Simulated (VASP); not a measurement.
# Ga2Au2O3 (a cell with a defect) in VASP: a series of runs, part 2 of 2

VASP 6.6.1. Earlier steps stand in the parts before.

## Step 5: Single point, PBE (hop of O into the vacancy)

The COD entry that gives the cell may itself be a prediction, so a difference from it is no test against experiment.

INCAR reads:

```
PREC = Accurate ; ENCUT = 520
EDIFF = 1E-6 ; ISMEAR = 0
SIGMA = 0.05 ; LREAL = False
LASPH = True ; NELM = 100
ALGO = Normal ; ISIF = 2
LWAVE = False ; LCHARG = False
GGA = PE ; NBANDS = 42
```

KPOINTS reads:

```
regular mesh
0
Gamma
  5 5 2
```

POSCAR reads:

```
Ga2Au2O3
1.0
    3.0488237397      0.0000000000      0.0000000000
   -1.5244118699      2.6403588102      0.0000000000
    0.0000000000      0.0000000000     12.4356072851
Ga Au O
2 2 3
Direct
   -0.0000000067      1.0000000719      1.0003109390
    1.0000000786      1.0000000719      0.4343061723
    0.3333332942      0.6666665883      0.2627287856
    0.6666667845      0.3333334835      0.7387652078
    0.3333332942      0.6666665883      0.0822927242
    0.6666667845      0.3333334835      0.4983833003
    0.6666667845      0.3333334835      0.9200824485
```

Potentials or basis: VASP PAW PBE potentials, release 64 (Ga_d, Au, O).

Started as:

```sh
> cat potpaw_PBE.64/Ga_d/POTCAR potpaw_PBE.64/Au/POTCAR potpaw_PBE.64/O/POTCAR > POTCAR
> mpirun -np 1 vasp_std > vasp.out
```

OUTCAR:

```text
PREC = Accurate
   ENCUT = 520
   EDIFF = 1E-6
   ISMEAR = 0
   LREAL = False
   LASPH = True
   NELM = 100
   ISIF = 2
   GGA = PE

 ion  position               nearest neighbor table
   1  1.000  0.000  0.000-   7 2.02   7 2.02   7 2.02   5 2.03   5 2.03   5 2.03
   2  0.000  0.000  0.434-   6 1.93   6 1.93   6 1.93   3 2.77   3 2.77   3 2.77
   3  0.333  0.667  0.263-   5 2.24   2 2.77   2 2.77   2 2.77
   4  0.667  0.333  0.739-   7 2.25
   5  0.333  0.667  0.082-   1 2.03   1 2.03   1 2.03   3 2.24
   6  0.667  0.333  0.498-   2 1.93   2 1.93   2 1.93
   7  0.667  0.333  0.920-   1 2.02   1 2.02   1 2.02   4 2.25

  LATTYP: Found a hexagonal cell.
 ALAT       =     3.0488237397
 C/A-ratio  =     4.0788213248

  Lattice vectors:

 A1 = (   3.0488237397,   0.0000000000,   0.0000000000)
 A2 = (  -1.5244118699,   2.6403588102,   0.0000000000)
 A3 = (   0.0000000000,   0.0000000000,  12.4356072851)

Analysis of symmetry for initial positions (statically):
=====================================================================
 Subroutine PRICEL returns:
 Original cell was already a primitive cell.

 Routine SETGRP: Setting up the symmetry group for a
 hexagonal supercell.

 Subroutine GETGRP returns: Found  6 space group operations
 (whereof  6 operations were pure point group operations)
 out of a pool of 24 trial point group operations.

The static configuration has the point symmetry C_3v.

Analysis of symmetry for dynamics (positions and initial velocities):
=====================================================================
 Subroutine PRICEL returns:
 Original cell was already a primitive cell.

 Routine SETGRP: Setting up the symmetry group for a
 hexagonal supercell.

 Subroutine GETGRP returns: Found  6 space group operations
 (whereof  6 operations were pure point group operations)
 out of a pool of 24 trial point group operations.
[... 118 lines left out ...]
  Fermi-wavevector in a.u.,A,eV,Ry     =   1.424849  2.692573 27.622460  2.030194
  Thomas-Fermi vector in A             =   2.545296
   LORBIT       =      0    0 simple, 1 ext, 2 COOP (PROOUT), +10 PAW based schemes
   GGA     = PE    functional components
   LHFCALC =     F    Hartree Fock is set to
   AEXX    =    0.0000 exact exchange contribution
   IVDW    =     0    specifies the selected vdW correction
   LEPSILON=     F    determine dielectric tensor
   LRPA    =     F    only Hartree local field effects (RPA)
 non-spin polarized calculation
 Gauss-broadening in eV      SIGMA  =   0.05
  energy-cutoff  :      520.00
  volume of cell :      100.11
 maximum number of plane-waves:      2712
 NGX is ok and might be reduce to    24
   NGX = 11   NGY = 11   NGZ = 47

 number of electron      65.9999988 magnetization

 Free energy of the ion-electron system (eV)
  ---------------------------------------------------
  ext. energy  EPLUGINS =         0.00000000
  ---------------------------------------------------
  free energy    TOTEN  =       -33.79245573 eV

  energy without entropy =      -33.78873830  energy(sigma->0) =      -33.79059701

 E-fermi :   5.4773     XC(G=0): -11.1770

 val. band max:        5.4644591138   @ k =   0.2000  -0.0000   0.0000
 cond. band min:       5.5565605381   @ k =   0.4000   0.2000   0.5000
 fundamental gap:      0.0921014243
 Fermi energy:         5.4772949145

 k-point     1 :       0.0000    0.0000    0.0000
  band No.  band energies     occupation
      1     -15.0864      2.00000
      2     -14.0382      2.00000
      3     -12.3145      2.00000
      4     -10.2416      2.00000
      5     -10.2416      2.00000
      6     -10.0327      2.00000
[... 439 lines left out ...]
     41      13.8544      0.00000
     42      14.3398      0.00000

------------------------ aborting loop because EDIFF is reached ----------------------------------------

  FORCE on cell =-STRESS in cart. coord.  units (eV):
  Direction    XX          YY          ZZ          XY          YZ          ZX
  --------------------------------------------------------------------------------------
  -------------------------------------------------------------------------------------
  Total       -2.7013066     -2.7013066     -0.5319166      0.0000000     -0.0000000      0.0000000
  in kB      -43.2336801    -43.2336801     -8.5131811      0.0000000     -0.0000000      0.0000000
  external PRESSURE =     -31.6601804 kB  Pullay stress =       0.0000000 kB

 VOLUME and BASIS-vectors are now :
 -----------------------------------------------------------------------------
  energy-cutoff  :      520.00
  volume of cell :      100.11
      direct lattice vectors                 reciprocal lattice vectors
     3.048823740  0.000000000  0.000000000     0.327995347  0.189368202  0.000000000
    -1.524411870  2.640358810  0.000000000     0.000000000  0.378736404  0.000000000
     0.000000000  0.000000000 12.435607285     0.000000000  0.000000000  0.080414247

 POSITION                                       TOTAL-FORCE (eV/Angst)
 -----------------------------------------------------------------------------------
      3.04882      0.00000      0.00387        -0.000000     -0.000000      0.015105
      0.00000      0.00000      5.40086        -0.000000      0.000000     -0.025279
      0.00000      1.76024      3.26719        -0.000000      0.000000     -0.005745
      1.52441      0.88012      9.18699        -0.000000     -0.000000     -0.019638
      0.00000      1.76024      1.02336        -0.000000     -0.000000      0.040094
      1.52441      0.88012      6.19770         0.000000     -0.000000      0.043286
      1.52441      0.88012     11.44178        -0.000000     -0.000000     -0.047823
 -----------------------------------------------------------------------------------
    total drift:                               -0.000339     -0.000756      0.001155

  FREE ENERGIE OF THE ION-ELECTRON SYSTEM (eV)
  ---------------------------------------------------
  free  energy   TOTEN  =       -33.7924557265 eV

  energy  without entropy=      -33.7887382994  energy(sigma->0) =      -33.79059701
```

It took 51 s on 1 thread of Intel Xeon Platinum 8488C (Sapphire Rapids), shared host; peak memory 0.23 GiB.

Results:

```yaml
Free_energy: -33.7925 eV
Pressure: -3.2 GPa
Largest_force: 0.048 eV/Å
Band_gap_on_the_k_mesh: none (metal or under the smearing width)
```

Forces on the atoms (eV/Å):
```
Ga   0.000  0.000  0.015
Ga   0.000  0.000 -0.025
Au   0.000  0.000 -0.006
Au   0.000  0.000 -0.020
O    0.000  0.000  0.040
O    0.000  0.000  0.043
O    0.000  0.000 -0.048
```

Caveat: the k mesh is coarse (spacing up to 0.48 Å⁻¹), so the values aren't converged. The run has no spin-orbit coupling, so splittings on Au are missing.
